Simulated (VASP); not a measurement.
# SiC2N4 (Pn-3m) in VASP: a series of runs

Runs on SiC2N4. Level: PBEsol. Tasks: single point.

Everything below comes from runs of VASP 6.6.1. Logs are shortened: lines on timing, memory, paths and dates and some standing lists are left out, and cuts for length are marked.

## (1) The cell of the first run

Symmetry: Pn-3m, No. 224, cubic system. The conventional cell has a = 6.533 Å, b = 6.533 Å, c = 6.533 Å, α = 90.00°, β = 90.00°, γ = 90.00°. Si (site symmetry -43m) has 4 N at 1.64 Å within 2.2 Å. Within 1.6 Å of C (site symmetry -3m) lie 2 N at 1.19 Å. N (site symmetry 3m) has 1 C at 1.19 Å and 1 Si at 1.64 Å within 1.7 Å.

## (2) Single point, PBEsol (19.92 Å³/atom)

The input, INCAR:

```
SYSTEM = SiC2N4
PREC = Accurate
ENCUT = 1330
EDIFF = 1E-6
ISMEAR = 0
SIGMA = 0.02
LREAL = .False.
LASPH = .True.
NELM = 120
ALGO = Normal
ISIF = 2
LWAVE = .False.
LCHARG = .False.
GGA = PS
NBANDS = 45
GGA_COMPAT = .False.
```

The input, KPOINTS:

```
Automatic mesh
0
Gamma
  4 4 4
  0 0 0
```

The input, POSCAR:

```
SiC2N4
1.0
    6.5328954539      0.0000000000      0.0000000000
    0.0000000000      6.5328954539      0.0000000000
    0.0000000000      0.0000000000      6.5328954539
Si C N
2 4 8
Direct
    0.5000000000      0.5000000000      0.5000000000
    0.0000000000      0.0000000000      0.0000000000
    0.7500000000      0.2500000000      0.2500000000
    0.2500000000      0.2500000000      0.7500000000
    0.7500000000      0.7500000000      0.7500000000
    0.2500000000      0.7500000000      0.2500000000
    0.1447837319      0.8552162681      0.1447837319
    0.6447837319      0.6447837319      0.6447837319
    0.8552162681      0.8552162681      0.8552162681
    0.3552162681      0.6447837319      0.3552162681
    0.3552162681      0.3552162681      0.6447837319
    0.6447837319      0.3552162681      0.3552162681
    0.1447837319      0.1447837319      0.8552162681
    0.8552162681      0.1447837319      0.1447837319
```

Potentials or basis: VASP PAW PBE potentials, release 64 (Si, C_h, N_h).

Command:

```console
> cat potpaw_PBE.64/Si/POTCAR potpaw_PBE.64/C_h/POTCAR potpaw_PBE.64/N_h/POTCAR > POTCAR
> mpirun -np 1 vasp_std > vasp.out
```

OUTCAR:

```text
SYSTEM = SiC2N4
   PREC = Accurate
   ENCUT = 1330
   EDIFF = 1E-6
   ISMEAR = 0
   LREAL = .False.
   LASPH = .True.
   NELM = 120
   ISIF = 2
   GGA = PS

 ion  position               nearest neighbor table
   1  0.500  0.500  0.500-   8 1.64  10 1.64  11 1.64  12 1.64
   2  0.000  0.000  0.000-   7 1.64   9 1.64  13 1.64  14 1.64
   3  0.750  0.250  0.250-  12 1.19  14 1.19
   4  0.250  0.250  0.750-  11 1.19  13 1.19
   5  0.750  0.750  0.750-   8 1.19   9 1.19
   6  0.250  0.750  0.250-   7 1.19  10 1.19
   7  0.145  0.855  0.145-   6 1.19   2 1.64
   8  0.645  0.645  0.645-   5 1.19   1 1.64
   9  0.855  0.855  0.855-   5 1.19   2 1.64
  10  0.355  0.645  0.355-   6 1.19   1 1.64
  11  0.355  0.355  0.645-   4 1.19   1 1.64
  12  0.645  0.355  0.355-   3 1.19   1 1.64
  13  0.145  0.145  0.855-   4 1.19   2 1.64
  14  0.855  0.145  0.145-   3 1.19   2 1.64

  LATTYP: Found a simple cubic cell.
 ALAT       =     6.5328954539

  Lattice vectors:

 A1 = (   6.5328954539,   0.0000000000,   0.0000000000)
 A2 = (   0.0000000000,   6.5328954539,   0.0000000000)
 A3 = (   0.0000000000,   0.0000000000,   6.5328954539)

Analysis of symmetry for initial positions (statically):
=====================================================================
 Subroutine PRICEL returns:
 Original cell was already a primitive cell.

 Routine SETGRP: Setting up the symmetry group for a
 simple cubic supercell.

 Subroutine GETGRP returns: Found 48 space group operations
 (whereof 24 operations were pure point group operations)
 out of a pool of 48 trial point group operations.

The static configuration has the point symmetry T_d .
 The point group associated with its full space group is O_h .

Analysis of symmetry for dynamics (positions and initial velocities):
=====================================================================
 Subroutine PRICEL returns:
 Original cell was already a primitive cell.

 Routine SETGRP: Setting up the symmetry group for a
 simple cubic supercell.

 Subroutine GETGRP returns: Found 48 space group operations
 (whereof 24 operations were pure point group operations)
 out of a pool of 48 trial point group operations.

The dynamic configuration has the point symmetry T_d .
 The point group associated with its full space group is O_h .

 Subroutine INISYM returns: Found 48 space group operations
 (whereof 24 operations are pure point group operations),
 and found     1 'primitive' translations

----------------------------------------------------------------------------------------

                                     Primitive cell

  volume of cell :     278.8156

  direct lattice vectors                    reciprocal lattice vectors
     6.532895454  0.000000000  0.000000000     0.153071484  0.000000000  0.000000000
     0.000000000  6.532895454  0.000000000     0.000000000  0.153071484  0.000000000
     0.000000000  0.000000000  6.532895454     0.000000000  0.000000000  0.153071484

  length of vectors
     6.532895454  6.532895454  6.532895454     0.153071484  0.153071484  0.153071484

  position of ions in fractional coordinates (direct lattice)
     0.500000000  0.500000000  0.500000000
     0.000000000  0.000000000  0.000000000
     0.750000000  0.250000000  0.250000000
     0.250000000  0.250000000  0.750000000
     0.750000000  0.750000000  0.750000000
     0.250000000  0.750000000  0.250000000
     0.144783732  0.855216268  0.144783732
     0.644783732  0.644783732  0.644783732
     0.855216268  0.855216268  0.855216268
     0.355216268  0.644783732  0.355216268
     0.355216268  0.355216268  0.644783732
     0.644783732  0.355216268  0.355216268
     0.144783732  0.144783732  0.855216268
     0.855216268  0.144783732  0.144783732

  ion indices of the primitive-cell ions
   primitive index   ion index
                 1           1
                 2           2
                 3           3
                 4           4
                 5           5
                 6           6
                 7           7
                 8           8
                 9           9
                10          10
                11          11
                12          12
                13          13
                14          14

----------------------------------------------------------------------------------------

 KPOINTS: Automatic mesh

Automatic generation of k-mesh.
 Grid dimensions read from file:
 generate k-points for:    4    4    4

 Generating k-lattice:

  Cartesian coordinates                     Fractional coordinates (reciprocal lattice)
     0.038267871  0.000000000  0.000000000     0.250000000  0.000000000  0.000000000
     0.000000000  0.038267871  0.000000000     0.000000000  0.250000000  0.000000000
     0.000000000  0.000000000  0.038267871     0.000000000  0.000000000  0.250000000

  Length of vectors
     0.038267871  0.038267871  0.038267871

  Shift w.r.t. Gamma in fractional coordinates (k-lattice)
     0.000000000  0.000000000  0.000000000

 Subroutine IBZKPT returns following result:
 ===========================================

 Found     10 irreducible k-points:

 Following reciprocal coordinates:
            Coordinates               Weight
  0.000000  0.000000  0.000000      1.000000
  0.250000  0.000000  0.000000      6.000000
  0.500000  0.000000  0.000000      3.000000
  0.250000  0.250000  0.000000     12.000000
  0.500000  0.250000  0.000000     12.000000
  0.500000  0.500000  0.000000      3.000000
  0.250000  0.250000  0.250000      8.000000
  0.500000  0.250000  0.250000     12.000000
  0.500000  0.500000  0.250000      6.000000
  0.500000  0.500000  0.500000      1.000000
   k-points           NKPTS =     10   k-points in BZ     NKDIM =     10   number of bands    NBANDS=     45
   number of dos      NEDOS =    301   number of ions     NIONS =     14
   total plane-waves  NPLWV = 512000
   dimension x,y,z NGX =    80 NGY =   80 NGZ =   80
   dimension x,y,z NGXF=   160 NGYF=  160 NGZF=  160
   ions per type =               2   4   8
   NGX,Y,Z   is equivalent  to a cutoff of  20.36, 20.36, 20.36 a.u.
   NGXF,Y,Z  is equivalent  to a cutoff of  40.72, 40.72, 40.72 a.u.
 SYSTEM =  SiC2N4
   PREC   = accura    normal or accurate (medium, high low for compatibility)
   ISTART =      0    job   : 0-new  1-cont  2-samecut
   ICHARG =      2    charge: 1-file 2-atom 10-const
   ISPIN  =      1    spin polarized calculation?
   LNONCOLLINEAR =      F non collinear calculations
   LSORBIT =      F    spin-orbit coupling
   LASPH  =      T    aspherical Exc in radial PAW
   ENCUT  = 1330.0 eV  97.75 Ry    9.89 a.u.  19.43 19.43 19.43*2*pi/ulx,y,z
   NELM   =    120;   NELMIN=  2; NELMDL= -5     # of ELM steps
   EDIFF  = 0.1E-05   stopping-criterion for ELM
   LREAL  =      F    real-space projection
   EDIFFG = 0.1E-04   stopping-criterion for IOM
   NSW    =      0    number of steps for IOM
   IBRION =     -1    ionic relax: 0-MD 1-quasi-New 2-CG
   NFREE  =      0    steps in history (QN), initial steepest desc. (CG)
   ISIF   =      2    stress and relaxation
   ISYM   =      2    0-nonsym 1-usesym 2-fastsym
   POTIM  = 0.5000    time-step for ionic-motion
   TEBEG  =    0.0;   TEEND  =   0.0 temperature during run
   PSTRESS=    0.0 pullay stress
   NELECT =      64.0000    total number of electrons
   NUPDOWN=      -1.0000    fix difference up-down
   EMIN   =  10.00;   EMAX   =-10.00  energy-range for DOS
   EFERMI =   0.00;   METHOD = LEGACY
   ISMEAR =     0;   SIGMA  =   0.02  broadening in eV -4-tet -1-fermi 0-gaus
   EFERMI_NEDOS =   21; number of points for ismear=-14 and -15
   IALGO  =     38    algorithm
   IMIX   =      4    mixing-type and parameters
     AMIX     =   0.40;   BMIX     =  1.00
     AMIX_MAG =   1.60;   BMIX_MAG =  1.00
  volume/ion in A,a.u.               =      19.92       134.40
  Fermi-wavevector in a.u.,A,eV,Ry     =   1.002372  1.894209 13.670460  1.004750
  Thomas-Fermi vector in A             =   2.134855
   LORBIT       =      0    0 simple, 1 ext, 2 COOP (PROOUT), +10 PAW based schemes
   GGA     = PS    functional components
   LHFCALC =     F    Hartree Fock is set to
   AEXX    =    0.0000 exact exchange contribution
   IVDW    =     0    specifies the selected vdW correction
   LEPSILON=     F    determine dielectric tensor
   LRPA    =     F    only Hartree local field effects (RPA)
 non-spin polarized calculation
 Gauss-broadening in eV      SIGMA  =   0.02
  energy-cutoff  :     1330.00
  volume of cell :      278.82
 maximum number of plane-waves:     30839
 NGX is ok and might be reduce to    80
   NGX = 39   NGY = 39   NGZ = 39

 number of electron      64.0000000 magnetization

 Free energy of the ion-electron system (eV)
  ---------------------------------------------------
  ext. energy  EPLUGINS =         0.00000000
  ---------------------------------------------------
  free energy    TOTEN  =      -121.57720611 eV

  energy without entropy =     -121.57720611  energy(sigma->0) =     -121.57720611

 E-fermi :  -1.0124     XC(G=0):  -6.5674

 val. band max:       -1.1533024179   @ k =   0.0000   0.0000   0.0000
 cond. band min:       3.1927206047   @ k =   0.2500   0.2500   0.2500
 fundamental gap:      4.3460230226
 Fermi energy:        -1.0123938243

 k-point     1 :       0.0000    0.0000    0.0000
  band No.  band energies     occupation
      1     -19.6559      2.00000
      2     -19.1946      2.00000
      3     -19.1946      2.00000
      4     -19.1946      2.00000
      5     -18.2550      2.00000
      6     -17.4069      2.00000
[... 36 lines left out ...]
     43       6.6190      0.00000
     44       6.6190      0.00000
[... 381 lines left out ...]
      3     -19.2000      2.00000
      4     -19.2000      2.00000
      5     -18.2592      2.00000
      6     -17.4065      2.00000
[... 36 lines left out ...]
     43       6.5628      0.00000
     44       6.6277      0.00000
 [bands above 44 left out]

------------------------ aborting loop because EDIFF is reached ----------------------------------------

  FORCE on cell =-STRESS in cart. coord.  units (eV):
  Direction    XX          YY          ZZ          XY          YZ          ZX
  --------------------------------------------------------------------------------------
  -------------------------------------------------------------------------------------
  Total       12.9069660     12.9069660     12.9069660      0.0000000     -0.0000000      0.0000000
  in kB       74.1681803     74.1681803     74.1681803      0.0000000     -0.0000000      0.0000000
  external PRESSURE =      74.1681803 kB  Pullay stress =       0.0000000 kB

 VOLUME and BASIS-vectors are now :
 -----------------------------------------------------------------------------
  energy-cutoff  :     1330.00
  volume of cell :      278.82
      direct lattice vectors                 reciprocal lattice vectors
     6.532895454  0.000000000  0.000000000     0.153071484  0.000000000  0.000000000
     0.000000000  6.532895454  0.000000000     0.000000000  0.153071484  0.000000000
     0.000000000  0.000000000  6.532895454     0.000000000  0.000000000  0.153071484

 POSITION                                       TOTAL-FORCE (eV/Angst)
 -----------------------------------------------------------------------------------
      3.26645      3.26645      3.26645        -0.000000      0.000000      0.000000
      0.00000      0.00000      0.00000        -0.000000      0.000000      0.000000
      4.89967      1.63322      1.63322        -0.000000      0.000000      0.000000
      1.63322      1.63322      4.89967        -0.000000      0.000000      0.000000
      4.89967      4.89967      4.89967        -0.000000      0.000000      0.000000
      1.63322      4.89967      1.63322        -0.000000      0.000000      0.000000
      0.94586      5.58704      0.94586        -0.005921      0.005921     -0.005921
      4.21230      4.21230      4.21230        -0.005921     -0.005921     -0.005921
      5.58704      5.58704      5.58704         0.005921      0.005921      0.005921
      2.32059      4.21230      2.32059         0.005921     -0.005921      0.005921
      2.32059      2.32059      4.21230         0.005921      0.005921     -0.005921
      4.21230      2.32059      2.32059        -0.005921      0.005921      0.005921
      0.94586      0.94586      5.58704        -0.005921     -0.005921      0.005921
      5.58704      0.94586      0.94586         0.005921     -0.005921     -0.005921
 -----------------------------------------------------------------------------------
    total drift:                                0.000000      0.000000     -0.000000

  FREE ENERGIE OF THE ION-ELECTRON SYSTEM (eV)
  ---------------------------------------------------
  free  energy   TOTEN  =      -121.5772061143 eV

  energy  without entropy=     -121.5772061143  energy(sigma->0) =     -121.57720611
```

Run time: 8.9 min. Hardware: 1 thread of Intel Xeon Platinum 8488C (Sapphire Rapids), shared host; peak memory 1.2 GiB.

Results:

| Property | Result |
| --- | --- |
| Free energy | -121.5772 eV |
| Pressure | 7.4 GPa |
| Largest force | 0.010 eV/Å |
| Band gap on the k mesh | 4.35 eV (least direct gap 4.36 eV) |

Forces in eV/Å, atoms in the order of the input:
```
Si   0.000  0.000  0.000
Si   0.000  0.000  0.000
C    0.000  0.000  0.000
C    0.000  0.000  0.000
C    0.000  0.000  0.000
C    0.000  0.000  0.000
N   -0.006  0.006 -0.006
N   -0.006 -0.006 -0.006
N    0.006  0.006  0.006
N    0.006 -0.006  0.006
N    0.006  0.006 -0.006
N   -0.006  0.006  0.006
N   -0.006 -0.006  0.006
N    0.006 -0.006 -0.006
```

Caveat: the cell stands under pressure; the PAW data sets were made with another functional, which shifts forces and pressure a little.

(Part 1 of 2 ends here.)
